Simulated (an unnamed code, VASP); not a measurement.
**HgSe: VASP beside the unnamed code**

Aim: how closely do two programs agree when they are given the same cell, functional and k mesh?

Method: plane waves, with VASP 6.6.1 beside it; single point at LDA, in the unnamed code.

### 1. The starting structure

The structure is cubic, space group F-43m (No. 216). Conventional cell: a = 6.078 Å, b = 6.078 Å, c = 6.078 Å, α = 90.00°, β = 90.00°, γ = 90.00°. Hg has 4 Se at 2.63 Å nearest. Nearest to Se lie 4 Hg at 2.63 Å. Farther neighbours and most contacts between anions are not listed.

Coordinates:

```cif
data_structure
_symmetry_space_group_name_H-M 'P 1'
_symmetry_Int_Tables_number 1
_cell_length_a 8.5956
_cell_length_b 8.5956
_cell_length_c 8.5956
_cell_angle_alpha 60.000
_cell_angle_beta 60.000
_cell_angle_gamma 60.000
_cell_volume 449.07
loop_
_atom_site_label
_atom_site_type_symbol
_atom_site_fract_x
_atom_site_fract_y
_atom_site_fract_z
_atom_site_occupancy
Hg1 Hg 0.00000 0.00000 0.00000 1
Hg2 Hg 0.00000 0.00000 0.50000 1
Hg3 Hg 0.00000 0.50000 0.00000 1
Hg4 Hg 0.00000 0.50000 0.50000 1
Hg5 Hg 0.50000 0.00000 0.00000 1
Hg6 Hg 0.50000 0.00000 0.50000 1
Hg7 Hg 0.50000 0.50000 0.00000 1
Hg8 Hg 0.50000 0.50000 0.50000 1
Se9 Se 0.37500 0.37500 0.37500 1
Se10 Se 0.37500 0.37500 0.87500 1
Se11 Se 0.37500 0.87500 0.37500 1
Se12 Se 0.37500 0.87500 0.87500 1
Se13 Se 0.87500 0.37500 0.37500 1
Se14 Se 0.87500 0.37500 0.87500 1
Se15 Se 0.87500 0.87500 0.37500 1
Se16 Se 0.87500 0.87500 0.87500 1
```

### 2. VASP: single point, LDA

A single point gives forces, pressure and levels at one fixed geometry, so differences don't come from the geometry; what else differs is listed under the comparison.

Lines of VASP's logs that name or quote its potential files are left out.

INCAR

```
SYSTEM = HgSe
PREC = Accurate
ENCUT = 400
EDIFF = 1E-06
NELM = 100
ISMEAR = 0
SIGMA = 0.05
LREAL = .FALSE.
ALGO = Normal
GGA = CA
NBANDS = 89
LWAVE = .FALSE.
LCHARG = .FALSE.
NCORE = 8
ICORELEVEL = 1
```

POSCAR

```
HgSe
1.0
    0.0000000000      6.0780000000      6.0780000000
    6.0780000000      0.0000000000      6.0780000000
    6.0780000000      6.0780000000      0.0000000000
Hg Hg Se
1 7 8
Direct
    0.0000000000      0.0000000000      0.0000000000
    0.0000000000      0.0000000000      0.5000000000
    0.0000000000      0.5000000000      0.0000000000
    0.0000000000      0.5000000000      0.5000000000
    0.5000000000      0.0000000000      0.0000000000
    0.5000000000      0.0000000000      0.5000000000
    0.5000000000      0.5000000000      0.0000000000
    0.5000000000      0.5000000000      0.5000000000
    0.3750000000      0.3750000000      0.3750000000
    0.3750000000      0.3750000000      0.8750000000
    0.3750000000      0.8750000000      0.3750000000
    0.3750000000      0.8750000000      0.8750000000
    0.8750000000      0.3750000000      0.3750000000
    0.8750000000      0.3750000000      0.8750000000
    0.8750000000      0.8750000000      0.3750000000
    0.8750000000      0.8750000000      0.8750000000
```

KPOINTS

```
Automatic mesh
0
Gamma
2 2 2
0 0 0
```

PAW data sets: Hg, Hg and Se (PBE family, release 64).

The run is started by

```sh
> mpirun -np 8 vasp_std
```

Numbers of over 12 decimals in the logs are rounded to 6 here.

The log of the run:

```text
[banner, memory and clock lines left out]
running    8 mpi-ranks, on    1 nodes
 distrk:  each k-point on    8 cores,    1 groups
 distr:  one band on    8 cores,    1 groups

 POSCAR found type information on POSCAR HgHgSe
 POSCAR found :  3 types and      16 ions
|                                                                             |
|           W    W    AA    RRRRR   N    N  II  N    N   GGGG   !!!           |
|           W    W   A  A   R    R  NN   N  II  NN   N  G    G  !!!           |
|           W    W  A    A  R    R  N N  N  II  N N  N  G       !!!           |
|           W WW W  AAAAAA  RRRRR   N  N N  II  N  N N  G  GGG   !            |
|           WW  WW  A    A  R   R   N   NN  II  N   NN  G    G                |
|           W    W  A    A  R    R  N    N  II  N    N   GGGG   !!!           |
|                                                                             |
|     For optimal performance we recommend to set                             |
|       NCORE = 2 up to number-of-cores-per-socket                            |
|     NCORE specifies how many cores store one orbital (NPAR=cpu/NCORE).      |
|     This setting can greatly improve the performance of VASP for DFT.       |
|     The default, NCORE=1 might be grossly inefficient on modern             |
|     multi-core architectures or massively parallel machines. Do your        |
|     Unfortunately you need to use the default for GW and RPA                |
|     calculations (for HF NCORE is supported but not extensively tested      |
|     yet).                                                                   |
|                                                                             |

|                                                                             |
|               ----> ADVICE to this user running VASP <----                  |
|                                                                             |
|     You enforced a specific xc type in the INCAR file but a different       |
|     [... a line on the potential file left out ...]
|     I HOPE YOU KNOW WHAT YOU ARE DOING!                                     |
|                                                                             |

 LDA part: xc-table for (Slater(with rela. corr.)+CA(PZ))
 , standard interpolation
 POSCAR, INCAR and KPOINTS ok, starting setup
 FFT: planning ... GRIDC
 FFT: planning ... GRID_SOFT
 FFT: planning ... GRID
 WAVECAR not read
 entering main loop
       N       E                     dE             d eps       ncg     rms          rms(c)
DAV:   1     0.939239319688E+03    0.93924E+03   -0.57457E+04   534   0.118E+03
DAV:   2     0.197243913113E+02   -0.91951E+03   -0.87926E+03   585   0.318E+02
DAV:   3    -0.457169097054E+02   -0.65441E+02   -0.64428E+02   618   0.807E+01
DAV:   4    -0.468585483361E+02   -0.11416E+01   -0.11343E+01   596   0.988E+00
DAV:   5    -0.468775152028E+02   -0.18967E-01   -0.18953E-01   596   0.104E+00    0.214E+01
DAV:   6    -0.436725465965E+02    0.32050E+01   -0.79924E+00   642   0.176E+01    0.164E+01
DAV:   7    -0.436668323210E+02    0.57143E-02   -0.31645E+00   572   0.520E+00    0.752E+00
DAV:   8    -0.436231816607E+02    0.43651E-01   -0.57308E-01   610   0.416E+00    0.118E+00
DAV:   9    -0.436107539115E+02    0.12428E-01   -0.82756E-02   593   0.185E+00    0.229E-01
DAV:  10    -0.436109119428E+02   -0.15803E-03   -0.42892E-03   588   0.185E-01    0.131E-01
DAV:  11    -0.436107952845E+02    0.11666E-03   -0.15516E-04   635   0.605E-02    0.981E-02
DAV:  12    -0.436106996280E+02    0.95656E-04   -0.83642E-04   617   0.158E-01    0.278E-02
DAV:  13    -0.436106987344E+02    0.89363E-06   -0.10505E-04   588   0.484E-02    0.158E-02
DAV:  14    -0.436106991027E+02   -0.36832E-06   -0.15887E-06   376   0.445E-03
   1 F= -.43610699E+02 E0= -.43605878E+02  d E =-.964139E-02
```

Hardware: 8 MPI ranks of Intel Xeon 6975P-C (Granite Rapids), shared host.

From OUTCAR (step 2):

```text
ion  position               nearest neighbor table
   1  0.000  0.000  0.000-  16 2.63  14 2.63  15 2.63  12 2.63
   2  0.000  0.000  0.500-  15 2.63  13 2.63  11 2.63  16 2.63
   3  0.000  0.500  0.000-  14 2.63  13 2.63  10 2.63  16 2.63
   4  0.000  0.500  0.500-  13 2.63   9 2.63  14 2.63  15 2.63
   5  0.500  0.000  0.000-  12 2.63  11 2.63  10 2.63  16 2.63
   6  0.500  0.000  0.500-  11 2.63   9 2.63  12 2.63  15 2.63
   7  0.500  0.500  0.000-  10 2.63   9 2.63  12 2.63  14 2.63
   8  0.500  0.500  0.500-   9 2.63  10 2.63  11 2.63  13 2.63
   9  0.375  0.375  0.375-   8 2.63   6 2.63   7 2.63   4 2.63
  10  0.375  0.375  0.875-   7 2.63   5 2.63   3 2.63   8 2.63
  11  0.375  0.875  0.375-   6 2.63   5 2.63   2 2.63   8 2.63
  12  0.375  0.875  0.875-   5 2.63   1 2.63   6 2.63   7 2.63
  13  0.875  0.375  0.375-   4 2.63   3 2.63   2 2.63   8 2.63
  14  0.875  0.375  0.875-   3 2.63   1 2.63   4 2.63   7 2.63
  15  0.875  0.875  0.375-   2 2.63   1 2.63   4 2.63   6 2.63
  16  0.875  0.875  0.875-   1 2.63   2 2.63   3 2.63   5 2.63

  LATTYP: Found a face centered cubic cell.
 ALAT       =    12.1560000000

 Subroutine GETGRP returns: Found 24 space group operations
 (whereof 24 operations were pure point group operations)

The static configuration has the point symmetry T_d .

 Found      3 irreducible k-points:

   k-points           NKPTS =      3   k-points in BZ     NKDIM =      3   number of bands    NBANDS=     89

   dimension x,y,z NGX =    56 NGY =   56 NGZ =   56
   dimension x,y,z NGXF=   112 NGYF=  112 NGZF=  112

   ENCUT  =  400.0 eV  29.40 Ry    5.42 a.u.  14.02 14.02 14.02*2*pi/ulx,y,z

   NELECT =     144.0000    total number of electrons

 k-points in reciprocal lattice and weights: Automatic mesh
   0.00000000  0.00000000  0.00000000       0.125
   0.50000000  0.00000000  0.00000000       0.500
   0.50000000  0.50000000  0.00000000       0.375

 the core state eigenenergies are
   1-  1s -83141.3678  2s -14728.9578  2p -12696.3862  3s  -3491.6880  3p  -2904.7308
       3d  -2288.4540  4s   -764.0513  4p   -571.6861  4d   -343.7889  4f    -91.1340
       5s   -113.2662  5p    -61.5842
   2-  1s -83141.3678  2s -14728.9578  2p -12696.3861  3s  -3491.6880  3p  -2904.7308
       3d  -2288.4539  4s   -764.0513  4p   -571.6861  4d   -343.7889  4f    -91.1340
       5s   -113.2662  5p    -61.5842
   3-  1s -83141.3678  2s -14728.9578  2p -12696.3861  3s  -3491.6880  3p  -2904.7308
       3d  -2288.4539  4s   -764.0513  4p   -571.6861  4d   -343.7889  4f    -91.1340
       5s   -113.2662  5p    -61.5842
   4-  1s -83141.3678  2s -14728.9578  2p -12696.3861  3s  -3491.6880  3p  -2904.7308
       3d  -2288.4539  4s   -764.0513  4p   -571.6861  4d   -343.7889  4f    -91.1340
       5s   -113.2662  5p    -61.5842
   5-  1s -83141.3678  2s -14728.9578  2p -12696.3861  3s  -3491.6880  3p  -2904.7308
       3d  -2288.4539  4s   -764.0513  4p   -571.6861  4d   -343.7889  4f    -91.1340
       5s   -113.2662  5p    -61.5842
   6-  1s -83141.3678  2s -14728.9578  2p -12696.3861  3s  -3491.6880  3p  -2904.7308
       3d  -2288.4539  4s   -764.0513  4p   -571.6861  4d   -343.7889  4f    -91.1340
       5s   -113.2662  5p    -61.5842
   7-  1s -83141.3678  2s -14728.9578  2p -12696.3861  3s  -3491.6880  3p  -2904.7308
       3d  -2288.4539  4s   -764.0513  4p   -571.6861  4d   -343.7889  4f    -91.1340
       5s   -113.2662  5p    -61.5842
   8-  1s -83141.3678  2s -14728.9578  2p -12696.3862  3s  -3491.6881  3p  -2904.7308
       3d  -2288.4540  4s   -764.0513  4p   -571.6861  4d   -343.7889  4f    -91.1340
       5s   -113.2662  5p    -61.5842
   9-  1s -12495.7876  2s  -1599.3049  2p  -1405.6522  3s   -206.0016  3p   -145.4740
       3d    -45.6638
  10-  1s -12495.7876  2s  -1599.3049  2p  -1405.6522  3s   -206.0016  3p   -145.4740
       3d    -45.6638
  11-  1s -12495.7876  2s  -1599.3049  2p  -1405.6522  3s   -206.0016  3p   -145.4740
       3d    -45.6638
  12-  1s -12495.7876  2s  -1599.3048  2p  -1405.6522  3s   -206.0016  3p   -145.4740
       3d    -45.6638
  13-  1s -12495.7876  2s  -1599.3049  2p  -1405.6522  3s   -206.0016  3p   -145.4740
       3d    -45.6638
  14-  1s -12495.7876  2s  -1599.3048  2p  -1405.6522  3s   -206.0016  3p   -145.4740
       3d    -45.6638
  15-  1s -12495.7876  2s  -1599.3048  2p  -1405.6522  3s   -206.0016  3p   -145.4740
       3d    -45.6638
  16-  1s -12495.7876  2s  -1599.3048  2p  -1405.6522  3s   -206.0016  3p   -145.4740
       3d    -45.6638

 E-fermi :   1.5241

 k-point     1 :       0.0000    0.0000    0.0000
  band No.  band energies     occupation
    ...
     69       0.5113      2.00000
     70       0.5113      2.00000
     71       1.5089      1.33333
     72       1.5089      1.33333
     73       1.5089      1.33333
     74       2.4525      0.00000
     75       2.4525      0.00000
     76       2.4525      0.00000
     77       2.4525      0.00000
     78       4.1715      0.00000
    ...

 k-point     2 :       0.5000    0.0000    0.0000
  band No.  band energies     occupation
    ...
     68      -0.2010      2.00000
     69       0.9805      2.00000
     70       0.9805      2.00000
     71       0.9805      2.00000
     72       0.9805      2.00000
     73       2.4354      0.00000
     74       2.4354      0.00000
     75       4.1059      0.00000
     76       4.1059      0.00000
     77       4.1059      0.00000
    ...

 k-point     3 :       0.5000    0.5000    0.0000
  band No.  band energies     occupation
    ...
     68       0.2117      2.00000
     69       0.5081      2.00000
     70       0.5081      2.00000
     71       0.5081      2.00000
     72       0.5081      2.00000
     73       3.6915      0.00000
     74       3.6915      0.00000
     75       3.9067      0.00000
     76       3.9067      0.00000
     77       3.9067      0.00000
    ...

  Total        1.6257835      1.6257835      1.6257835      0.0000000     -0.0000000     -0.0000000
  in kB        5.8004437      5.8004437      5.8004437      0.0000000     -0.0000000     -0.0000000
  external PRESSURE =       5.8004437 kB  Pullay stress =       0.0000000 kB

  energy-cutoff  :      400.00
  volume of cell :      449.07
      direct lattice vectors                 reciprocal lattice vectors
     0.000000000  6.078000000  6.078000000    -0.082263903  0.082263903  0.082263903
     6.078000000  0.000000000  6.078000000     0.082263903 -0.082263903  0.082263903
     6.078000000  6.078000000  0.000000000     0.082263903  0.082263903 -0.082263903

 POSITION                                       TOTAL-FORCE (eV/Angst)
 -----------------------------------------------------------------------------------
      0.00000      0.00000      0.00000         0.000000      0.000000      0.000000
      3.03900      3.03900      0.00000         0.000000      0.000000     -0.000000
      3.03900      0.00000      3.03900         0.000000     -0.000000      0.000000
      6.07800      3.03900      3.03900         0.000000      0.000000      0.000000
      0.00000      3.03900      3.03900        -0.000000      0.000000      0.000000
      3.03900      6.07800      3.03900         0.000000      0.000000      0.000000
      3.03900      3.03900      6.07800         0.000000      0.000000      0.000000
      6.07800      6.07800      6.07800         0.000000      0.000000      0.000000
      4.55850      4.55850      4.55850        -0.000000     -0.000000     -0.000000
      7.59750      7.59750      4.55850         0.000000      0.000000     -0.000000
      7.59750      4.55850      7.59750         0.000000     -0.000000      0.000000
     10.63650      7.59750      7.59750        -0.000002      0.000002      0.000002
      4.55850      7.59750      7.59750        -0.000000      0.000000      0.000000
      7.59750     10.63650      7.59750         0.000002     -0.000002      0.000002
      7.59750      7.59750     10.63650         0.000002      0.000002     -0.000002
     10.63650     10.63650     10.63650        -0.000002     -0.000002     -0.000002
 -----------------------------------------------------------------------------------
    total drift:                                0.000001      0.000001      0.000001

  FREE ENERGIE OF THE ION-ELECTRON SYSTEM (eV)
  ---------------------------------------------------
  free  energy   TOTEN  =       -43.6106991027 eV

  energy  without entropy=      -43.6010577078  energy(sigma->0) =      -43.60587841
```

These are scalar-relativistic Kohn-Sham levels of the ground state, with no core hole, so they are not binding energies.

[end of part 1 of 2]

[Lines on the potential files, build, host, timing and source positions are cut from VASP's logs without a mark.]

[Logs are printed without paths, hosts, clocks, repeated set-up lines and the standing remarks that a program may print on its own settings, such as how far it seeks lower states.]

[Hosts, paths, dates, database ids (printed as entryN), source tags and the programs' standing remarks are cut or masked in the printed files.]
